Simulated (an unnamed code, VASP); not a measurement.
## NaH: VASP beside the unnamed code

One calculation is typed for both programs; each brings its own data sets and cutoff. How far apart do they land? The cell is taken from a series of VASP runs on this material, whose earlier steps may have relaxed, scaled or displaced it; both programs get it as it stands.

Main program and level: unnamed code; plane waves, with VASP 6.6.1 beside it; relaxation of cell and atoms at r2SCAN with rVV10 and relaxation of cell and atoms at RPBE.

**1. Starting point**

The structure is cubic, space group Fm-3m (No. 225). The conventional cell has a = 4.766 Å, b = 4.766 Å, c = 4.766 Å, α = 90.00°, β = 90.00°, γ = 90.00°. Na has 6 H at 2.38 Å nearest. Nearest to H lie 6 Na at 2.38 Å. Farther neighbours are not listed.

**2. The unnamed code: relaxation of cell and atoms, r2SCAN with rVV10**

The unnamed code runs on its default PAW (the set named soft_2) files.

The relaxed volume is the usual yardstick between codes: its relative difference is about their pressure difference at one cell divided by the bulk modulus.

File input.yaml:

```yaml
crystal:
  lattice:
    - [0.0, 2.3828734615, 2.3828734615]
    - [2.3828734615, 0.0, 2.3828734615]
    - [2.3828734615, 2.3828734615, 0.0]
  atoms:
    - { symbol: Na, position: [0.0, 0.0, 0.0] }
    - { symbol: H, position: [0.5, 0.5, 0.5] }
hamiltonian:
  xc: r2scan
  pseudopotentials: { kind: paw }
  dispersion: rvv10
kpoints:
  mp_grid: { grid: [8, 8, 8] }
scf:
  occupations: { method: gaussian, width: 0.03 }
relax:
  f_tol: 0.01
  max_steps: 60
  cell: { stress_tol: 0.05 }
output:
  forces: true
  stress: true
  write_density: true
  write_potential: true
  elf: true
  volumetric_format: npy
```

Run with:

```console
dft run input.yaml --threads 4 --pin off --max-ram 9216MiB --backend cpu --events-out ev --progress --plain --runs-dir out
```

Numbers of over 12 decimals in the logs are rounded to 6 here.

Output:

```text
Engine: dft, aarch64-unknown-linux-gnu
Pseudopotentials: kind: paw
Pseudopotential: Na, paw, valence charge 9, recommended cutoff 500 eV (meta_gga), Na.paw
Pseudopotential: H, paw, valence charge 1, recommended cutoff 500 eV (meta_gga), H.paw
Functional definition: r2SCAN+rVV10
  parameter k0 = 0.174
  parameter k1 = 0.065
  parameter a1 = 4.9479
  exchange = r2scan_x(k0 = k0, k1 = k1, a1 = a1)
  correlation = r2scan_c + rvv10(11.95, 0.0093)
Crystal: 2 atoms, lattice volume = 27.060 Å³
Basis set: ecut = 500 eV, 701 PW (Γ), exchange–correlation on 120×120×120 points (64 copies of the dense FFT grid, shifted against one another)
Bands: 9, of which v1, the nominal top of the filled ones, is band 5 counted from 1 (4 counted from 0)
Symmetry: 48 space group operations
Space group: Fm-3m (ITA 225), of the structure as read, at distance tolerance 3.0e-5 Å
k-points: 29 of 512
Non-local potential: Na, projectors of the file, l = 0: 3, l = 1: 2, l = 2: 1
Non-local potential: H, projectors of the file, l = 0: 2, l = 1: 1
PAW form: soft (Blöchl's): semilocal exchange-correlation on the pseudo side does not see the compensation charge
rVV10 density: all electrons in the spheres
PAW frozen core: Na, regenerated for the run's functional (the file was generated under x = pbe(κ = 0.804, μ = 0.219515), c = pbe(β = 0.066725))
PAW one-centre angular grid: Na, 302 points (default); XC on 339 of its mesh's 2595 points in the sphere
PAW one-centre angular grid: H, 302 points (default); XC on 160 Gauss nodes
Initial density: superposition of atomic densities (neutral atoms: chi_scale 0, normalization atom), corrected by the library's trained network
Initial wavefunctions: pseudopotential atomic-orbital guess
Functional: x = r2scan, c = r2scan + rvv10(b = 11.95, C = 0.0093); τ floored in thin density (d = 2e-4 eV/Å³)
SCF iter   1: F=—  HF=-1504.681859 eV  |F-HF|=—  |Δ(HF+E_count)|=         —  Δρ=7.47e-3  dr2=6.61e-3  dr2_τ=8.44e-4  ethr=1.77e-3  ⟨swp⟩=5.9  Hψ=1752  notcnv=0
preconditioner: auto → none  [insulator: Δε(μ)=4.314 eV  Ē_g=12.097 eV  σ=0.030 eV  W_gap=1.00  n_scr=8 (ndim 8)  ℏωp=10.1 eV  f_vac=0.000  D(μ)=0.00/eV (n_scr^D=0)  ε∞_Penn≈1.7]
SCF iter   2: F=—  HF=-1504.682675 eV  |F-HF|=—  |Δ(HF+E_count)|=   8.16e-4  Δρ=1.63e-3  dr2=4.53e-4  dr2_τ=1.80e-4  ethr=6.61e-5  ⟨swp⟩=2.1  Hψ=756  notcnv=0
SCF iter   3: F=—  HF=-1504.683022 eV  |F-HF|=—  |Δ(HF+E_count)|=   3.47e-4  Δρ=4.44e-4  dr2=2.00e-5  dr2_τ=7.90e-6  ethr=4.53e-6  ⟨swp⟩=2.9  Hψ=518  notcnv=0
SCF iter   4: F=—  HF=-1504.683087 eV  |F-HF|=—  |Δ(HF+E_count)|=   6.53e-5  Δρ=1.28e-4  dr2=1.18e-6  dr2_τ=5.34e-7  ethr=2.00e-7  ⟨swp⟩=2.0  Hψ=406  notcnv=0
iter 5 did not close the SCF: its close was put off for the readings that it lacked (scf_convergence_deferred on its scf_iter line)
SCF iter   5: F=-1504.683091 eV  HF=-1504.683091 eV  |F-HF|=2.37e-9  |Δ(HF+E_count)|=   4.17e-6  Δρ=7.99e-6  dr2=7.97e-9  dr2_τ=9.17e-10  ethr=1.18e-8  ⟨swp⟩=2.0  Hψ=406  notcnv=0
SCF iter   6: F=-1504.683091 eV  HF=-1504.683091 eV  |F-HF|=7.21e-11  |Δ(HF+E_count)|=  7.23e-11  Δρ=6.35e-7  dr2=4.58e-11  dr2_τ=1.23e-11  ethr=7.97e-11  ⟨swp⟩=4.0  Hψ=1105  notcnv=0
SCF 1 converged in 6 iterations: F = -1504.683091 eV  dr2 = 4.58e-11
  greatest PAW one-centre occupation: 1.000 electrons in one spin orbital (limit 2), on the Na atom at site 0 (counted from 0), in its partial waves of l = 0
relax step   1: F+E_penalty+E_count = -1504.68309130 eV  Δ(F+E_penalty+E_count) = +0.000e0 eV  max|allowed force component| = 5.300e-31 eV/Å  Δτ_max = 0.0000 Å  P = +0.187 GPa  Ω = 27.060 Å³  (6 SCF iters, dr2 threshold 1.00e-7 eV, accepted)
[...]
relax step   2: F+E_penalty+E_count = -1504.68317413 eV  Δ(F+E_penalty+E_count) = -8.282e-5 eV  max|allowed force component| = 1.731e-31 eV/Å  Δτ_max = 0.0000 Å  P = +0.014 GPa  Ω = 27.243 Å³  energy of the carried Pulay correction = -3.142e-5 eV  (4 SCF iters, dr2 threshold 8.72e-8 eV, accepted)
[...]
relax step   3: F+E_penalty+E_count = -1504.68320923 eV  Δ(F+E_penalty+E_count) = -3.510e-5 eV  max|allowed force component| = 4.211e-31 eV/Å  Δτ_max = 0.0000 Å  P = +0.016 GPa  Ω = 27.243 Å³  stress off target by 1.56e-2 GPa  SCF on the basis re-selected at this cell (its energy is not comparable with the rows above)  (4 SCF iters)
basis re-selected at this cell: Δ(F+E_penalty+E_count) = -3.510e-5 eV, ΔP = +0.001 GPa vs the last step (what re-selecting the basis moved, of the pressure what is left beyond the Pulay correction that the steps carried, after the strain that the cell walked since its last selection, with what the two solves' SCF thresholds leave and, on support functions, any second-order correction that the steps lacked; it is no m [...]
SCF converged after 4 iterations
Free energy (F): -1504.683209 eV
Harris-Foulkes:  -1504.683209 eV  (|F-HF|=7.73e-12)
Internal energy: -1504.683209 eV  (E = F + TS)
E sigma→0 (E₀):  -1504.683209 eV
Fermi energy:    2.866082 eV
--- Per-component energies (eV) ---
  E_band       = -236.626936
  E_kinetic    = 134.475291
  E_local      = -1320.140952  (includes V_loc(G=0)·N_el)
  E_nonlocal   = 117.380952
  E_hartree    = 473.639779
  E_xc         = -45.579808
  E_vxc        = -67.536733  (∫ρ·V_xc dr)
  E_paw        = -268.160958  (= ΣΔE_a)
  E_vpaw       = -53.385597  (= ΣTr[D̂ρ^β])
  E_aug_tail   = -0.000265  (compensation charges beyond the density's cutoff)
  E_vtau       = 5.300830  (kinetic-family band-sum trace: ∫τ·v_τ [+ j·A + Jᵃ·Aᵃ] dr)
  E_ewald      = -596.270980
  E_core_change = -0.026267  (= ΣΔE_core)
  E_smearing   = -0.000000  (= −TS)
  E_closure    = -0.000000  (closes the sum)
  Σ components = -1504.683209   (vs F -1504.683209, Δ=0.00e0)
--- Forces (eV/Å), atoms counted from 1 ---
  atom   1  Na    -0.00000000     0.00000000     0.00000000
  atom   2  H      0.00000000    -0.00000000     0.00000000
  max |Σ_I F_I| component: 7.35e-31 eV/Å
--- Stress (GPa, compression-positive) ---
        0.015632       0.000000       0.000000
        0.000000       0.015632       0.000000
       -0.000000       0.000000       0.015632
  P = ⅓ Tr σ = 0.0156 GPa (0.156 kbar)
--- Band table (eV; the first three rows and the last of 29) ---
  k-point 0: bands = ["-51.6565", "-22.0315", "-22.0315", "-22.0315", "-3.0204", "12.3963", "17.4806", "17.4806", "17.4806"]
  k-point 1: bands = ["-51.6554", "-22.0466", "-22.0332", "-22.0332", "-2.7414", "11.3315", "14.7676", "16.5659", "16.5659"]
  k-point 2: bands = ["-51.6529", "-22.0828", "-22.0373", "-22.0373", "-1.9515", "8.7168", "13.3281", "15.6749", "15.6749"]
  k-point 28: bands = ["-51.6470", "-22.0931", "-22.0931", "-22.0680", "0.6785", "7.3446", "7.3446", "10.0612", "18.7161"]
--- Relaxed structure (2 steps of the walk, 2 accepted, 1 SCFs on fresh bases) ---
  F+E_penalty+E_count = -1504.68320923 eV   max|allowed force component| = 4.211e-31 eV/Å   (the final SCF, on the basis selected at the relaxed cell)
  cell:  # Å, volume = 27.2431 Å³
    - [0, 2.388228, 2.388228]
    - [2.388228, 0, 2.388228]
    - [2.388228, 2.388228, 0]
  atoms:
    - { symbol: Na, position: [0, 0, 0] }
    - { symbol: H, position: [0.5, 0.5, 0.5] }
```

Elapsed: 2.7 s, on 4 threads of Arm Neoverse V1, shared host; peak memory 0.41 GiB; 9.3 s of CPU time.

(Part 1 of 3 ends here.)

[Lines on the potential files, build, host, timing and source positions are cut from VASP's logs without a mark.]

[Logs are printed without paths, hosts, clocks, repeated set-up lines and the standing remarks that a program may print on its own settings, such as how far it seeks lower states.]

[Hosts, paths, dates, database ids (printed as entryN), source tags and the programs' standing remarks are cut or masked in the printed files.]
